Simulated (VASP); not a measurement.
# BaF2 (Frankdicksonite) with SCAN: from relaxation to properties, part 3 of 6

What structure does BaF2 (Frankdicksonite) take at this level, and what are its properties? The start is a cell from a database of measured crystal structures.

VASP 6.6.1; SCAN; plane waves and PAW (Ba_sv, F).

So far, gap on the k-mesh (eV): step 2 (full relaxation (SCAN)) 7.20. The relaxed cell has a = 6.212 Å (conventional setting).

### 4. Band structure (SCAN)

The mesh alone shows little of the dispersion and can miss band extrema, so KPOINTS_OPT adds a path through the symmetry points after the self-consistent cycle.

The input, INCAR:

```
SYSTEM = BaF2
PREC = Accurate
ENCUT = 520
EDIFF = 1E-06
NELM = 100
ISMEAR = 0
SIGMA = 0.05
LREAL = .FALSE.
ALGO = Normal
METAGGA = SCAN
LASPH = .TRUE.
NBANDS = 25
LORBIT = 11
LWAVE = .FALSE.
LCHARG = .FALSE.
KPAR = 2
```

The input, POSCAR:

```
BaF2
1.0
    0.0000000000      3.1057688478      3.1057688478
    3.1057688478      0.0000000000      3.1057688478
    3.1057688478      3.1057688478      0.0000000000
Ba F
1 2
Direct
    0.0000000000      0.0000000000      0.0000000000
    0.2500000000      0.2500000000      0.2500000000
    0.7500000000      0.7500000000      0.7500000000
```

The input, KPOINTS:

```
Automatic mesh
0
Gamma
8 8 8
0 0 0
```

The input, KPOINTS_OPT:

```
Line mode
16
Line-mode
Reciprocal
  0.00000000   0.00000000   0.00000000 GAMMA
  0.50000000   0.00000000   0.50000000 X

  0.50000000   0.00000000   0.50000000 X
  0.50000000   0.25000000   0.75000000 W

  0.50000000   0.25000000   0.75000000 W
  0.37500000   0.37500000   0.75000000 K

  0.37500000   0.37500000   0.75000000 K
  0.00000000   0.00000000   0.00000000 GAMMA

  0.00000000   0.00000000   0.00000000 GAMMA
  0.50000000   0.50000000   0.50000000 L

  0.50000000   0.50000000   0.50000000 L
  0.62500000   0.25000000   0.62500000 U

  0.62500000   0.25000000   0.62500000 U
  0.50000000   0.25000000   0.75000000 W

  0.50000000   0.25000000   0.75000000 W
  0.50000000   0.50000000   0.50000000 L

  0.50000000   0.50000000   0.50000000 L
  0.37500000   0.37500000   0.75000000 K

  0.62500000   0.25000000   0.62500000 U
  0.50000000   0.00000000   0.50000000 X
```

PAW data sets: Ba_sv and F (PBE family, release 64).

Run with:

```bash
mpirun -np 2 vasp_std
```

The log of the run:

```text
[banner, memory and clock lines left out]
running    2 mpi-ranks, on    1 nodes
 distrk:  each k-point on    1 cores,    2 groups
 distr:  one band on    1 cores,    1 groups

 POSCAR found type information on POSCAR BaF
 POSCAR found :  2 types and       3 ions
 [... a notice as in an earlier step ...]

 LDA part: xc-table for (None), standard interpolation
 POSCAR, INCAR and KPOINTS ok, starting setup
 FFT: planning ... GRIDC
 FFT: planning ... GRID_SOFT
 FFT: planning ... GRID
 WAVECAR not read
 entering main loop
       N       E                     dE             d eps       ncg     rms          rms(c)
DAV:   1     0.815465383071E+02    0.81547E+02   -0.12701E+04  1450   0.912E+02
DAV:   2    -0.623361433701E+02   -0.14388E+03   -0.13935E+03  1839   0.227E+02
DAV:   3    -0.680651305230E+02   -0.57290E+01   -0.57012E+01  1761   0.412E+01
DAV:   4    -0.681412585102E+02   -0.76128E-01   -0.76109E-01  1727   0.467E+00
DAV:   5    -0.681426090567E+02   -0.13505E-02   -0.13505E-02  1787   0.517E-01    0.814E+00
DAV:   6    -0.589303832222E+02    0.92122E+01   -0.24220E+00  1632   0.121E+01    0.324E+00
DAV:   7    -0.589359837602E+02   -0.56005E-02   -0.99945E-01  1885   0.616E+00    0.244E+00
DAV:   8    -0.591992753188E+02   -0.26329E+00   -0.14730E+00  1666   0.785E+00    0.375E+00
DAV:   9    -0.589442230021E+02    0.25505E+00   -0.83471E-01  1621   0.558E+00    0.188E-01
DAV:  10    -0.589517775430E+02   -0.75545E-02   -0.63431E-02  1604   0.161E+00    0.767E-01
DAV:  11    -0.589424324283E+02    0.93451E-02   -0.47075E-02  1533   0.135E+00    0.152E-01
DAV:  12    -0.589421138692E+02    0.31856E-03   -0.27094E-03  1679   0.322E-01    0.407E-02
DAV:  13    -0.589420705191E+02    0.43350E-04   -0.20970E-04  1699   0.947E-02    0.269E-02
DAV:  14    -0.589420682494E+02    0.22697E-05   -0.13007E-05  1806   0.239E-02    0.109E-02
DAV:  15    -0.589420671672E+02    0.10821E-05   -0.45994E-06  1604   0.146E-02    0.234E-03
DAV:  16    -0.589420676482E+02   -0.48094E-06   -0.20444E-07   952   0.316E-03
   1 F= -.58942068E+02 E0= -.58942068E+02  d E =-.348079E-11
 Start KPOINTS_OPT (optional k-point list driver)
k-point batch [1-29\160]
       N       E                     dE             ncg
DAV:   1    -0.279752714451E+04   -0.19279E+05     1450
DAV:   2    -0.698280674781E+04   -0.41853E+04     1829
DAV:   3    -0.716641214624E+04   -0.18361E+03     1881
DAV:   4    -0.716843081294E+04   -0.20187E+01     1735
DAV:   5    -0.716845434948E+04   -0.23537E-01     1791
DAV:   6    -0.716845464298E+04   -0.29350E-03     1786
DAV:   7    -0.716845464726E+04   -0.42766E-05     1582
DAV:   8    -0.716845464734E+04   -0.81304E-07     1377
[...]
k-point batch [146-160\160]
       N       E                     dE             ncg
DAV:   1     0.935914455969E+04   -0.13265E+05      750
DAV:   2     0.724041565963E+04   -0.21187E+04      952
DAV:   3     0.714550491251E+04   -0.94911E+02      939
DAV:   4     0.714450929575E+04   -0.99562E+00      923
DAV:   5     0.714449984575E+04   -0.94500E-02      922
DAV:   6     0.714449972921E+04   -0.11654E-03      971
DAV:   7     0.714449972752E+04   -0.16834E-05      866
DAV:   8     0.714449972749E+04   -0.33802E-07      699
```

The job ended after 13 min (2 MPI ranks of AMD EPYC 7R43, shared host; peak memory 0.39 GiB).

OUTCAR, selected parts (step 4):

```text
The static configuration has the point symmetry O_h .

 Found     29 irreducible k-points:

   k-points           NKPTS =     29   k-points in BZ     NKDIM =     29   number of bands    NBANDS=     25

   NELECT =      24.0000    total number of electrons

 E-fermi :  -2.4211

 k-point     1 :       0.0000    0.0000    0.0000
  band No.  band energies     occupation
    ...
      8      -4.1004      2.00000
      9      -4.1004      2.00000
     10      -2.7203      2.00000
     11      -2.7203      2.00000
     12      -2.7203      2.00000
     13       4.5620      0.00000
     14       7.2278      0.00000
     15       7.2278      0.00000
     16       9.6073      0.00000
     17       9.6073      0.00000
    ...

 k-point     2 :       0.1250    0.0000    0.0000
  band No.  band energies     occupation
    ...
      8      -4.0355      2.00000
      9      -3.9402      2.00000
     10      -2.8260      2.00000
     11      -2.7412      2.00000
     12      -2.7412      2.00000
     13       4.9071      0.00000
     14       7.2084      0.00000
     15       7.2084      0.00000
     16       9.4149      0.00000
     17       9.6238      0.00000
    ...

  Total       -0.0105469     -0.0105469     -0.0105469      0.0000000     -0.0000000      0.0000000
  in kB       -0.2820328     -0.2820328     -0.2820328      0.0000000     -0.0000000      0.0000000
  external PRESSURE =      -0.2820328 kB  Pullay stress =       0.0000000 kB

 POSITION                                       TOTAL-FORCE (eV/Angst)
 -----------------------------------------------------------------------------------
      0.00000      0.00000      0.00000         0.000000     -0.000000     -0.000000
      1.55288      1.55288      1.55288        -0.000000     -0.000000     -0.000000
      4.65865      4.65865      4.65865         0.000000      0.000000      0.000000
 -----------------------------------------------------------------------------------
    total drift:                                0.000000      0.000000      0.000000

  FREE ENERGIE OF THE ION-ELECTRON SYSTEM (eV)
  ---------------------------------------------------
  free  energy   TOTEN  =       -58.9420676482 eV

  energy  without entropy=      -58.9420676482  energy(sigma->0) =      -58.94206765

[... 8 parts as in an earlier step ...]

[... 5 further parts left out ...]
```

This step gave:

```
bands                             : 25
Fermi energy                      : -2.421 eV
pressure                          : -0.02820 GPa
least gap on mesh and path        : 7.199 eV
least direct gap on mesh and path : 7.282 eV
valence top at k                  : 0.225, 0.225, 0.45
```

The electronic bands at the labelled points (eV, zero at the valence-band top; v1 is the highest filled band, c1 the lowest empty one):

| point | v4 | v3 | v2 | v1 | c1 | c2 | c3 | c4 |
| --- | --- | --- | --- | --- | --- | --- | --- | --- |
| Γ | -1.46 | -0.08 | -0.08 | -0.08 | 7.20 | 9.86 | 9.86 | 12.24 |
| 0.47 of the way | -0.92 | -0.78 | -0.04 | -0.04 | 8.24 | 9.70 | 10.42 | 11.18 |
| X | -0.35 | -0.33 | -0.33 | -0.13 | 7.63 | 9.82 | 11.36 | 12.86 |
| 0.47 of the way | -0.35 | -0.34 | -0.33 | -0.15 | 7.75 | 10.01 | 10.94 | 11.83 |
| W | -0.35 | -0.35 | -0.30 | -0.19 | 7.94 | 10.43 | 10.69 | 10.69 |
| 0.47 of the way | -0.46 | -0.34 | -0.22 | -0.19 | 7.93 | 10.33 | 10.50 | 11.14 |
| K | -0.52 | -0.35 | -0.19 | -0.17 | 7.92 | 10.17 | 10.58 | 11.48 |
| 0.53 of the way | -0.84 | -0.57 | -0.25 | -0.01 | 8.49 | 9.67 | 10.00 | 11.41 |
| Γ | -1.46 | -0.08 | -0.08 | -0.08 | 7.20 | 9.86 | 9.86 | 12.24 |
| 0.53 of the way | -0.86 | -0.44 | -0.15 | -0.15 | 8.46 | 9.81 | 9.81 | 11.50 |
| L | -0.65 | -0.35 | -0.17 | -0.17 | 9.80 | 9.80 | 9.88 | 10.00 |
| 0.47 of the way | -0.83 | -0.31 | -0.22 | -0.10 | 8.62 | 10.01 | 10.17 | 11.03 |
| U | -0.52 | -0.35 | -0.19 | -0.17 | 7.92 | 10.17 | 10.58 | 11.48 |
| 0.47 of the way | -0.47 | -0.34 | -0.21 | -0.19 | 7.93 | 10.30 | 10.51 | 11.21 |
| W | -0.35 | -0.35 | -0.30 | -0.19 | 7.94 | 10.43 | 10.69 | 10.69 |
| 0.53 of the way | -0.82 | -0.31 | -0.23 | -0.10 | 8.48 | 10.06 | 10.27 | 11.02 |
| L | -0.65 | -0.35 | -0.17 | -0.17 | 9.80 | 9.80 | 9.88 | 10.00 |
| 0.47 of the way | -0.83 | -0.31 | -0.22 | -0.10 | 8.62 | 10.01 | 10.17 | 11.03 |
| K | -0.52 | -0.35 | -0.19 | -0.17 | 7.92 | 10.17 | 10.58 | 11.48 |
| jump to U | -0.52 | -0.35 | -0.19 | -0.17 | 7.92 | 10.17 | 10.58 | 11.48 |
| 0.47 of the way | -0.40 | -0.34 | -0.29 | -0.15 | 7.71 | 9.94 | 11.07 | 12.12 |
| X | -0.35 | -0.33 | -0.33 | -0.13 | 7.63 | 9.82 | 11.36 | 12.86 |

Of the projections kept (Ba, F), the largest for each band there; the rest of the weight can lie on other orbitals:

| point | v4 | v3 | v2 | v1 | c1 | c2 | c3 | c4 |
| --- | --- | --- | --- | --- | --- | --- | --- | --- |
| Γ | F 0.92 | F 0.97 | F 0.97 | F 0.97 | Ba 0.68 | Ba 1.00 | Ba 1.00 | Ba 0.75 |
| X | F 0.97 | F 0.88 | F 0.88 | F 1.00 | Ba 0.69 | Ba 0.92 | Ba 1.00 | Ba 0.94 |
| W | F 0.92 | F 0.92 | F 0.97 | F 1.00 | Ba 0.71 | Ba 0.92 | Ba 0.92 | Ba 0.92 |
| K | F 0.96 | F 0.89 | F 0.99 | F 0.95 | Ba 0.72 | Ba 0.90 | Ba 0.94 | Ba 0.92 |
| Γ | F 0.92 | F 0.97 | F 0.97 | F 0.97 | Ba 0.68 | Ba 1.00 | Ba 1.00 | Ba 0.75 |
| L | F 0.97 | F 0.92 | F 0.93 | F 0.93 | Ba 0.90 | Ba 0.90 | Ba 0.83 | F 0.58 |

The path finds the gap of the mesh within 0.02 eV, so the mesh comes close to both band edges.

### 5. Density of states (SCAN)

A density of states needs more k-points than a total energy; ISMEAR = -5 takes tetrahedra, and LORBIT projects the states on the PAW spheres. The mesh is finer than in the run before.

Changes to INCAR since step 4:

```diff
@@ -5,3 +5,3 @@
 NELM = 100
-ISMEAR = 0
+ISMEAR = -5
 SIGMA = 0.05
@@ -16 +16,2 @@
 KPAR = 2
+NEDOS = 2001
```

POSCAR is that of step 4.

The input, KPOINTS:

```
Automatic mesh
0
Gamma
11 11 11
0 0 0
```

Run with:

```bash
mpirun -np 2 vasp_std
```

The log of the run:

```text
[... set-up lines as in an earlier step ...]
 entering main loop
       N       E                     dE             d eps       ncg     rms          rms(c)
DAV:   1     0.862286084342E+02    0.86229E+02   -0.12776E+04  2800   0.915E+02
DAV:   2    -0.618933244639E+02   -0.14812E+03   -0.14302E+03  3525   0.228E+02
DAV:   3    -0.680669825933E+02   -0.61737E+01   -0.61474E+01  3487   0.426E+01
DAV:   4    -0.681413345356E+02   -0.74352E-01   -0.74336E-01  3285   0.466E+00
DAV:   5    -0.681425676770E+02   -0.12331E-02   -0.12331E-02  3530   0.497E-01    0.814E+00
DAV:   6    -0.589293563688E+02    0.92132E+01   -0.24121E+00  3188   0.122E+01    0.324E+00
DAV:   7    -0.589361003738E+02   -0.67440E-02   -0.10207E+00  3630   0.621E+00    0.244E+00
DAV:   8    -0.592027004105E+02   -0.26660E+00   -0.14975E+00  3260   0.790E+00    0.378E+00
DAV:   9    -0.589440877682E+02    0.25861E+00   -0.86485E-01  3162   0.571E+00    0.197E-01
DAV:  10    -0.589512216618E+02   -0.71339E-02   -0.56157E-02  3205   0.152E+00    0.747E-01
DAV:  11    -0.589423461723E+02    0.88755E-02   -0.43954E-02  2988   0.131E+00    0.143E-01
DAV:  12    -0.589420646629E+02    0.28151E-03   -0.24131E-03  3275   0.305E-01    0.359E-02
DAV:  13    -0.589420315193E+02    0.33144E-04   -0.18955E-04  3349   0.901E-02    0.284E-02
DAV:  14    -0.589420279891E+02    0.35303E-05   -0.14886E-05  3511   0.254E-02    0.111E-02
DAV:  15    -0.589420268141E+02    0.11750E-05   -0.52462E-06  3075   0.155E-02    0.210E-03
DAV:  16    -0.589420272674E+02   -0.45331E-06   -0.19649E-07  1843   0.312E-03
   1 F= -.58942027E+02 E0= -.58942027E+02  d E =0.000000E+00
```

Elapsed: 8.9 min, on 2 MPI ranks; peak memory 0.44 GiB; 18 min of CPU time.

From OUTCAR (step 5):

```text
   k-points           NKPTS =     56   k-points in BZ     NKDIM =     56   number of bands    NBANDS=     25

   NELECT =      24.0000    total number of electrons

 E-fermi :  -2.6365

 k-point     2 :       0.0909    0.0000    0.0000
  band No.  band energies     occupation
    ...
      8      -4.0650      2.00000
      9      -4.0135      2.00000
     10      -2.7788      2.00000
     11      -2.7319      2.00000
     12      -2.7318      2.00000
     13       4.7501      0.00000
     14       7.2168      0.00000
     15       7.2168      0.00000
     16       9.5021      0.00000
     17       9.6159      0.00000
    ...

  Total       -0.0115527     -0.0115527     -0.0115527      0.0000000      0.0000000      0.0000000
  in kB       -0.3089273     -0.3089273     -0.3089273      0.0000000      0.0000000      0.0000000
  external PRESSURE =      -0.3089273 kB  Pullay stress =       0.0000000 kB

 POSITION                                       TOTAL-FORCE (eV/Angst)
 -----------------------------------------------------------------------------------
      0.00000      0.00000      0.00000        -0.000000     -0.000000     -0.000000
      1.55288      1.55288      1.55288         0.000000      0.000000      0.000000
      4.65865      4.65865      4.65865        -0.000000     -0.000000     -0.000000
 -----------------------------------------------------------------------------------
    total drift:                                0.000000      0.000000      0.000000

  FREE ENERGIE OF THE ION-ELECTRON SYSTEM (eV)
  ---------------------------------------------------
  free  energy   TOTEN  =       -58.9420272674 eV

  energy  without entropy=      -58.9420272674  energy(sigma->0) =      -58.94202727

[... 8 parts as in an earlier step ...]

[... 8 further parts left out ...]
```

Numbers from this step:

```yaml
irreducible_k_points: 56
free_energy_toten: -58.9420 eV
fermi_energy: -2.636 eV
pressure: -0.03089 GPa
valence_top_at_k: -0.1818, 0.2727, 0.09091
gap_on_the_k_mesh: 7.209 eV
```

The density of states has structure finer than the step of the table below, so its rows give means over 1 eV, whole bins alone (the curve runs from -12.0 to 15.1 eV). Peaks (eV: height): total -8.1: 19.4, -1.0: 10.2, -0.8: 10.8, -0.1: 16.9; F p -1.0: 7.00, -0.8: 7.63, -0.1: 12.8; Ba d 8.3: 0.520, 10.3: 3.03, 11.0: 2.18, 12.4: 4.17; Ba p -8.1: 17.2; Ba s 10.3: 0.0754, 14.8: 0.611.

States under -12.0 eV and over 15.1 eV are left out. Table of density of states by energy, zero at the valence-band top; means over each step; values in states/eV/cell:

| energy (eV) | total | F p | Ba d | Ba p | Ba s |
| --- | --- | --- | --- | --- | --- |
| -9 | 0 | 0 | 0 | 0 | 0 |
| -8 | 6.01 | 0.126 | 0.00101 | 5.32 | 5.3e-5 |
| -7 | 0 | 0 | 0 | 0 | 0 |
| -6 | 0 | 0 | 0 | 0 | 0 |
| -5 | 0 | 0 | 0 | 0 | 0 |
| -4 | 0 | 0 | 0 | 0 | 0 |
| -3 | 0 | 0 | 0 | 0 | 0 |
| -2 | 0.00951 | 0.00625 | 3.4e-4 | 3.0e-5 | 1.0e-4 |
| -1 | 6.19 | 4.29 | 0.160 | 0.128 | 0.0342 |
| 0 | 5.82 | 4.37 | 0.0322 | 0.210 | 0.00225 |
| 1 | 0 | 0 | 0 | 0 | 0 |
| 2 | 0 | 0 | 0 | 0 | 0 |
| 3 | 0 | 0 | 0 | 0 | 0 |
| 4 | 0 | 0 | 0 | 0 | 0 |
| 5 | 0 | 0 | 0 | 0 | 0 |
| 6 | 0 | 0 | 0 | 0 | 0 |
| 7 | 0.0123 | 1.8e-4 | 6.3e-6 | 7.0e-5 | 0.00150 |
| 8 | 1.43 | 0.138 | 0.340 | 0.0134 | 0.0245 |
| 9 | 0.559 | 0.0407 | 0.125 | 0.0105 | 0.0107 |
| 10 | 3.38 | 0.111 | 1.71 | 0.0181 | 0.0437 |
| 11 | 2.29 | 0.105 | 1.12 | 0.0389 | 0.0148 |
| 12 | 1.52 | 0.179 | 0.933 | 0.00687 | 0.00307 |
| 13 | 2.25 | 0.181 | 1.44 | 0.0126 | 0.0107 |
| 14 | 0.593 | 0.0314 | 0.197 | 0.0182 | 0.0304 |

The gap on this mesh is 7.21 eV. In the top eV of the valence band the largest shares in the PAW spheres are F p 73 %. The rest lies in smaller channels or between the spheres.

(Continued in part 4 of 6.)

[Lines on the potential files, build, host, timing and source positions are cut from VASP's logs without a mark.]

[Logs are printed without paths, hosts, clocks, repeated set-up lines and the standing remarks that a program may print on its own settings, such as how far it seeks lower states.]

[Hosts, paths, dates, database ids (printed as entryN), source tags and the programs' standing remarks are cut or masked in the printed files.]

[A measured line is paired with the nearest computed mode of its activity, which favours agreement.]

[In band tables of VASP the shares of atoms and orbitals are scaled to a sum of 1 inside the atoms' spheres.]
